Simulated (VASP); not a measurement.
# LiCNO (R3m) in VASP: G0W0 quasiparticle levels with r2SCAN

Aim: the G0W0 quasiparticle levels of LiCNO with r2SCAN.

Program: VASP 6.6.1. These are calculated values, not measurements. Logs are shortened: lines on timing, memory, paths and dates and some standing lists are left out, and cuts for length are marked.

## 1. The cell of the first run

Symmetry: R3m, No. 160, trigonal system. The conventional cell has a = 3.235 Å, b = 3.235 Å, c = 14.248 Å, α = 90.00°, β = 90.00°, γ = 120.00°. Within 2.8 Å of Li (site symmetry 3m) lie 3 N at 2.15 Å and 3 O at 2.27 Å. Within 1.6 Å of C (site symmetry 3m) lie 1 N at 1.18 Å and 1 O at 1.21 Å. N (site symmetry 3m) has 1 C at 1.18 Å within 1.6 Å. O (site symmetry 3m) has 1 C at 1.21 Å within 1.6 Å.

## 2. G0W0 quasiparticle levels, r2SCAN

Contents of POSCAR:

```
LiCNO
1.0
    1.6177003841      0.9339797522      4.7491938020
   -1.6177003841      0.9339797522      4.7491938020
    0.0000000000     -1.8679595045      4.7491938020
Li C N O
1 1 1 1
Direct
    0.0065807059      0.0065807059      0.0065807059
    0.4971090869      0.4971090869      0.4971090869
    0.4140686064      0.4140686064      0.4140686064
    0.5822416008      0.5822416008      0.5822416008
```

Contents of INCAR.step1:

```
SYSTEM = LiCNO
  ALGO = Normal
  EDIFF = 1E-8
  ENCUT = 500
  ISMEAR = 0
  LASPH = .True.
  LCHARG = .False.
  LMIXTAU = .True.
  LREAL = .False.
  LWAVE = .True.
  METAGGA = R2SCAN
  NELM = 100
  PREC = Accurate
  SIGMA = 0.01
```

Contents of INCAR.step2:

```
SYSTEM = LiCNO
  ALGO = Exact
  EDIFF = 1E-8
  ENCUT = 500
  ISMEAR = 0
  ISTART = 1
  LASPH = .True.
  LCHARG = .False.
  LMIXTAU = .True.
  LOPTICS = .True.
  LREAL = .False.
  LWAVE = .True.
  METAGGA = R2SCAN
  NBANDS = 169
  NELM = 1
  PREC = Accurate
  SIGMA = 0.01
```

Contents of INCAR.step3:

```
SYSTEM = LiCNO
  ALGO = EVGW0
  EDIFF = 1E-8
  ENCUT = 500
  ENCUTGW = 140.0
  ISMEAR = 0
  ISTART = 1
  LASPH = .True.
  LCHARG = .False.
  LMIXTAU = .True.
  LREAL = .False.
  LWAVE = .False.
  METAGGA = R2SCAN
  NBANDS = 169
  NBANDSGW = 16
  NELMGW = 1
  NOMEGA = 48
  PREC = Accurate
  PRECFOCK = Fast
  SIGMA = 0.01
```

Contents of KPOINTS:

```
k-points
0
Gamma
  6 6 6
  0 0 0
```

Potentials or basis: VASP PAW PBE potentials, release 64 (Li_GW, C_GW, N_GW, O_GW).

Run with:

```
$ cat potpaw_PBE.64/Li_GW/POTCAR potpaw_PBE.64/C_GW/POTCAR potpaw_PBE.64/N_GW/POTCAR potpaw_PBE.64/O_GW/POTCAR > POTCAR
$ cp INCAR.step1 INCAR
$ mpirun -np 1 vasp_std > vasp.out
$ cp INCAR.step2 INCAR
$ mpirun -np 1 vasp_std > vasp.out
$ cp INCAR.step3 INCAR
$ mpirun -np 1 vasp_std > vasp.out
```

OUTCAR:

```text
SYSTEM = LiCNO
   EDIFF = 1E-8
   ENCUT = 500
   ENCUTGW = 140.0
   ISMEAR = 0
   ISTART = 1
   LASPH = .True.
   LREAL = .False.
   METAGGA = R2SCAN
   NELMGW = 1
   PREC = Accurate
   PRECFOCK = Fast

 ion  position               nearest neighbor table
   1  0.007  0.007  0.007-   3 2.15   3 2.15   3 2.15   4 2.27   4 2.27   4 2.27
   2  0.497  0.497  0.497-   3 1.18   4 1.21
   3  0.414  0.414  0.414-   2 1.18   1 2.15   1 2.15   1 2.15
   4  0.582  0.582  0.582-   2 1.21   1 2.27   1 2.27   1 2.27

  LATTYP: Found a trigonal (rhomboedric) cell.
 ALAT       =     5.1033434608
 COS(alpha) =     0.7990367816

  Lattice vectors:

 A1 = (   1.6177003841,   0.9339797522,   4.7491938020)
 A2 = (  -1.6177003841,   0.9339797522,   4.7491938020)
 A3 = (   0.0000000000,  -1.8679595045,   4.7491938020)

Analysis of symmetry for initial positions (statically):
=====================================================================
 Subroutine PRICEL returns:
 Original cell was already a primitive cell.

 Routine SETGRP: Setting up the symmetry group for a
 trigonal (rhombohedral) supercell.

 Subroutine GETGRP returns: Found  6 space group operations
 (whereof  6 operations were pure point group operations)
 out of a pool of 12 trial point group operations.

The static configuration has the point symmetry C_3v.

Analysis of symmetry for dynamics (positions and initial velocities):
=====================================================================
 Subroutine PRICEL returns:
 Original cell was already a primitive cell.

 Routine SETGRP: Setting up the symmetry group for a
 trigonal (rhombohedral) supercell.

 Subroutine GETGRP returns: Found  6 space group operations
 (whereof  6 operations were pure point group operations)
 out of a pool of 12 trial point group operations.

The dynamic configuration has the point symmetry C_3v.

 Subroutine INISYM returns: Found  6 space group operations
 (whereof  6 operations are pure point group operations),
 and found     1 'primitive' translations

----------------------------------------------------------------------------------------

                                     Primitive cell

  volume of cell :      43.0533

  direct lattice vectors                    reciprocal lattice vectors
     1.617700384  0.933979752  4.749193802     0.309080720  0.178447837  0.070187351
    -1.617700384  0.933979752  4.749193802    -0.309080720  0.178447837  0.070187351
     0.000000000 -1.867959504  4.749193802     0.000000000 -0.356895674  0.070187351

  length of vectors
     5.103343461  5.103343461  5.103343461     0.363731751  0.363731751  0.363731751

  position of ions in fractional coordinates (direct lattice)
     0.006580706  0.006580706  0.006580706
     0.497109087  0.497109087  0.497109087
     0.414068606  0.414068606  0.414068606
     0.582241601  0.582241601  0.582241601

  ion indices of the primitive-cell ions
   primitive index   ion index
                 1           1
                 2           2
                 3           3
                 4           4

----------------------------------------------------------------------------------------

 KPOINTS: k-points

Automatic generation of k-mesh.
 Grid dimensions read from file:
 generate k-points for:    6    6    6

 Generating k-lattice:

  Cartesian coordinates                     Fractional coordinates (reciprocal lattice)
     0.051513453  0.029741306  0.011697892     0.166666667 -0.000000000  0.000000000
    -0.051513453  0.029741306  0.011697892    -0.000000000  0.166666667  0.000000000
     0.000000000 -0.059482612  0.011697892    -0.000000000 -0.000000000  0.166666667

  Length of vectors
     0.060621958  0.060621958  0.060621958

  Shift w.r.t. Gamma in fractional coordinates (k-lattice)
     0.000000000  0.000000000  0.000000000

 Subroutine IBZKPT returns following result:
 ===========================================

 Found     32 irreducible k-points:

 Following reciprocal coordinates:
            Coordinates               Weight
  0.000000  0.000000  0.000000      1.000000
  0.166667  0.000000  0.000000      6.000000
  0.333333  0.000000  0.000000      6.000000
  0.500000  0.000000  0.000000      3.000000
  0.166667  0.166667  0.000000      6.000000
  0.333333  0.166667  0.000000     12.000000
[... 16 lines left out ...]
  0.500000  0.500000  0.166667      6.000000
 -0.333333  0.500000  0.166667     12.000000
 [... further k-points ...]
   k-points           NKPTS =     32   k-points in BZ     NKDIM =    216   number of bands    NBANDS=    169
   number of dos      NEDOS =    301   number of ions     NIONS =      4
   total plane-waves  NPLWV =  64000
   dimension x,y,z NGX =    40 NGY =   40 NGZ =   40
   dimension x,y,z NGXF=    80 NGYF=   80 NGZF=   80
   ions per type =               1   1   1   1
   NGX,Y,Z   is equivalent  to a cutoff of  13.03, 13.03, 13.03 a.u.
   NGXF,Y,Z  is equivalent  to a cutoff of  26.06, 26.06, 26.06 a.u.
 SYSTEM =  LiCNO
   PREC   = accura    normal or accurate (medium, high low for compatibility)
   ISTART =      1    job   : 0-new  1-cont  2-samecut
   ICHARG =      0    charge: 1-file 2-atom 10-const
   ISPIN  =      1    spin polarized calculation?
   LNONCOLLINEAR =      F non collinear calculations
   LSORBIT =      F    spin-orbit coupling
   LASPH  =      T    aspherical Exc in radial PAW
   ENCUT  =  500.0 eV  36.75 Ry    6.06 a.u.   9.30  9.30  9.30*2*pi/ulx,y,z
   NELM   =     60;   NELMIN=  2; NELMDL=  0     # of ELM steps
   EDIFF  = 0.1E-07   stopping-criterion for ELM
   LREAL  =      F    real-space projection
   EDIFFG = 0.1E-06   stopping-criterion for IOM
   NSW    =      0    number of steps for IOM
   IBRION =     -1    ionic relax: 0-MD 1-quasi-New 2-CG
   NFREE  =      0    steps in history (QN), initial steepest desc. (CG)
   ISIF   =      0    stress and relaxation
   ISYM   =      3    0-nonsym 1-usesym 2-fastsym
   POTIM  = 0.5000    time-step for ionic-motion
   TEBEG  =    0.0;   TEEND  =   0.0 temperature during run
   PSTRESS=    0.0 pullay stress
   NELECT =      16.0000    total number of electrons
   NUPDOWN=      -1.0000    fix difference up-down
   EMIN   =  10.00;   EMAX   =-10.00  energy-range for DOS
   EFERMI =   0.00;   METHOD = LEGACY
   ISMEAR =     0;   SIGMA  =   0.01  broadening in eV -4-tet -1-fermi 0-gaus
   EFERMI_NEDOS =   21; number of points for ismear=-14 and -15
   IALGO  =     38    algorithm
   IMIX   =      4    mixing-type and parameters
     AMIX     =   0.40;   BMIX     =  1.00
     AMIX_MAG =   1.60;   BMIX_MAG =  1.00
  volume/ion in A,a.u.               =      10.76        72.63
  Fermi-wavevector in a.u.,A,eV,Ry     =   1.177008  2.224222 18.848788  1.385347
  Thomas-Fermi vector in A             =   2.313362
   LORBIT       =      0    0 simple, 1 ext, 2 COOP (PROOUT), +10 PAW based schemes
   METAGGA = R2SCAN    functional components
   LHFCALC =     T    Hartree Fock is set to
   PRECFOCK=fast      Normal, Fast or Accurate (Low or Medium for compatibility)
   ENCUT4O =  -1.0   cutoff for four orbital integrals eV
   NKREDX  =     1    reduce k-point grid by
   NKREDY  =     1    reduce k-point grid by
   NKREDZ  =     1    reduce k-point grid by
   AEXX    =    1.0000 exact exchange contribution
   HFSCREEN=    0.0000 screening length (either q_TF or 0.3 A-1)
   HFSCREENC=   0.0000 screening length for correlation (either q_TF or 0.3 A-1)
   ENCUTFOCK=  -1.0 apply spherical cutoff to Coloumb kernel
   IVDW    =     0    specifies the selected vdW correction
   LEPSILON=     F    determine dielectric tensor
   LRPA    =     F    only Hartree local field effects (RPA)
   LRPAFORCE           =     F    calculate RPA forces
   ENCUTGW             = 140.0    cutoff for response function in eV
   ENCUTGWSOFT         = 112.0    soft cutoff for Coulomb kernel in GW response function in eV
   ENCUTLF             =  -1.0    cutoff for local field effects
   NELMGW              =     1    number of iterations in solving QP/BSE equation
   NELMHF              =     1    number of iterations in the inner HF iteration
   NKREDLFX            =     1    NKREDLFY  =   1   NKREDLFZ  =   1
 non-spin polarized calculation
 Gauss-broadening in eV      SIGMA  =   0.01
  energy-cutoff  :      500.00
  volume of cell :       43.05
 maximum number of plane-waves:      1107
 NGX is ok and might be reduce to    40
  NGX = 20; NGY = 20; NGZ = 20
   NGX = 19   NGY = 19   NGZ = 19
 maximum number of plane-waves:       172

 QP shifts <psi_nk| G(iteration)W_0 |psi_nk>: iteration 1
 for sc-GW calculations column KS-energies equals QP-energies in previous step
 and V_xc(KS)=  KS-energies - (<T + V_ion + V_H > + <T+V_H+V_ion>^1  + <V_x>^1)

 k-point   1 :       0.0000    0.0000    0.0000
  band No.  KS-energies  QP-energies   sigma(KS)   V_xc(KS)     V^pw_x(r,r')   Z            occupation Imag(sigma)

      1     -23.5792     -26.2318     -23.9536     -21.2109     -31.4722       0.9672       2.0000       1.9443
      2     -18.5063     -20.5947     -21.8300     -19.3571     -28.3134       0.8445       2.0000       1.6235
      3      -8.8640     -10.5151     -20.4578     -18.2960     -25.0503       0.7638       2.0000       0.1636
      4      -5.2215      -6.7254     -20.0431     -18.1221     -23.4845       0.7829       2.0000       0.1297
      5      -5.2215      -6.7254     -20.0431     -18.1221     -23.4845       0.7829       2.0000       0.1297
      6      -4.7167      -6.2361     -19.9932     -18.0821     -23.6256       0.7951       2.0000       0.1072
[... 8 lines left out ...]
     15      15.4516      16.3885      -6.2996      -7.4082      -2.3745       0.8451       0.0000      -0.1335
     16      15.4516      16.3885      -6.2996      -7.4082      -2.3745       0.8451       0.0000      -0.1335

 k-point   2 :       0.1667    0.0000    0.0000
  band No.  KS-energies  QP-energies   sigma(KS)   V_xc(KS)     V^pw_x(r,r')   Z            occupation Imag(sigma)

      1     -23.5251     -26.1502     -24.0054     -21.2864     -31.5319       0.9655       2.0000       1.9354
      2     -18.4310     -20.4967     -21.8800     -19.4228     -28.3590       0.8407       2.0000       1.6121
      3      -8.7487     -10.3843     -20.6044     -18.4647     -25.1866       0.7644       2.0000       0.1606
      4      -5.7754      -7.3615     -19.3486     -17.3142     -22.7915       0.7796       2.0000       0.1359
      5      -5.3102      -6.8289     -19.9511     -18.0098     -23.3946       0.7823       2.0000       0.1308
      6      -4.6959      -6.2129     -19.9287     -18.0209     -23.5469       0.7952       2.0000       0.1072
[... 8 lines left out ...]
     15      14.2571      16.0697     -11.0981     -13.3428      -6.4972       0.8075       0.0000      -0.1628
     16      15.5934      16.5730      -6.4531      -7.6191      -2.4499       0.8401       0.0000      -0.1449

 k-point   3 :       0.3333    0.0000    0.0000
  band No.  KS-energies  QP-energies   sigma(KS)   V_xc(KS)     V^pw_x(r,r')   Z            occupation Imag(sigma)

      1     -23.4147     -25.9231     -24.1171     -21.4441     -31.6572       0.9384       2.0000       1.9166
      2     -18.2724     -20.3381     -21.9963     -19.5720     -28.4656       0.8521       2.0000       1.5910
      3      -8.4990     -10.1023     -20.9527     -18.8631     -25.5172       0.7673       2.0000       0.1536
      4      -6.7338      -8.4453     -18.3760     -16.1629     -21.8968       0.7734       2.0000       0.1596
      5      -5.4810      -7.0268     -19.7822     -17.8037     -23.2319       0.7813       2.0000       0.1329
      6      -4.6883      -6.2157     -19.7265     -17.8055     -23.3120       0.7951       2.0000       0.1067
[... 394 lines left out ...]
      1     -23.4052     -25.9249     -24.1370     -21.4652     -31.6725       0.9430       2.0000       1.9145
      2     -18.3125     -20.3523     -21.9344     -19.4958     -28.4138       0.8365       2.0000       1.5978
      3      -8.1597      -9.7593     -21.6389     -19.5965     -26.1320       0.7832       2.0000       0.1349
      4      -6.7489      -8.4577     -18.3157     -16.1064     -21.8407       0.7735       2.0000       0.1596
      5      -5.6164      -7.1729     -19.6303     -17.6296     -23.1139       0.7780       2.0000       0.1366
      6      -5.1640      -6.7685     -18.8806     -16.8431     -22.4420       0.7875       2.0000       0.1117
[... 8 lines left out ...]
     15      14.6561      15.7006      -8.0711      -9.3315      -3.9149       0.8288       0.0000      -0.1422
     16      15.9144      17.0223      -7.4319      -8.7759      -3.1960       0.8244       0.0000      -0.1580

 k-point  24 :      -0.3333    0.5000    0.1667
  band No.  KS-energies  QP-energies   sigma(KS)   V_xc(KS)     V^pw_x(r,r')   Z            occupation Imag(sigma)

      1     -23.3519     -25.8900     -24.1908     -21.5406     -31.7331       0.9577       2.0000       1.9057
      2     -18.2175     -20.2553     -22.0183     -19.6017     -28.4898       0.8432       2.0000       1.5861
      3      -8.1170      -9.6990     -21.6799     -19.6589     -26.1935       0.7827       2.0000       0.1369
      4      -6.9298      -8.6573     -18.1963     -15.9541     -21.7471       0.7704       2.0000       0.1663
      5      -6.0013      -7.6131     -19.1538     -17.0743     -22.6569       0.7751       2.0000       0.1420
      6      -5.0540      -6.6594     -18.8621     -16.8269     -22.3725       0.7888       2.0000       0.1101
[... 8 lines left out ...]
     15      14.2937      15.4435      -8.5289      -9.9181      -4.3416       0.8277       0.0000      -0.1422
     16      16.5627      17.6771      -7.8648      -9.2314      -3.4473       0.8154       0.0000      -0.2002

 [... further k-points ...]
```

Wall time 34 min (1 thread of Intel Xeon 6975P-C (Granite Rapids), shared host); peak memory 1.2 GiB.

Results:

* Quasiparticle gap: 7.98 eV
* Least direct quasiparticle gap: 8.17 eV
* Band gap of the starting levels on the mesh: 5.35 eV
* Least direct gap of the starting levels on the mesh: 5.51 eV

Caveat: the k points lie up to 0.38 Å⁻¹ apart; bands, screening cutoff and mesh are small and nothing is extrapolated, so the quasiparticle values aren't converged.
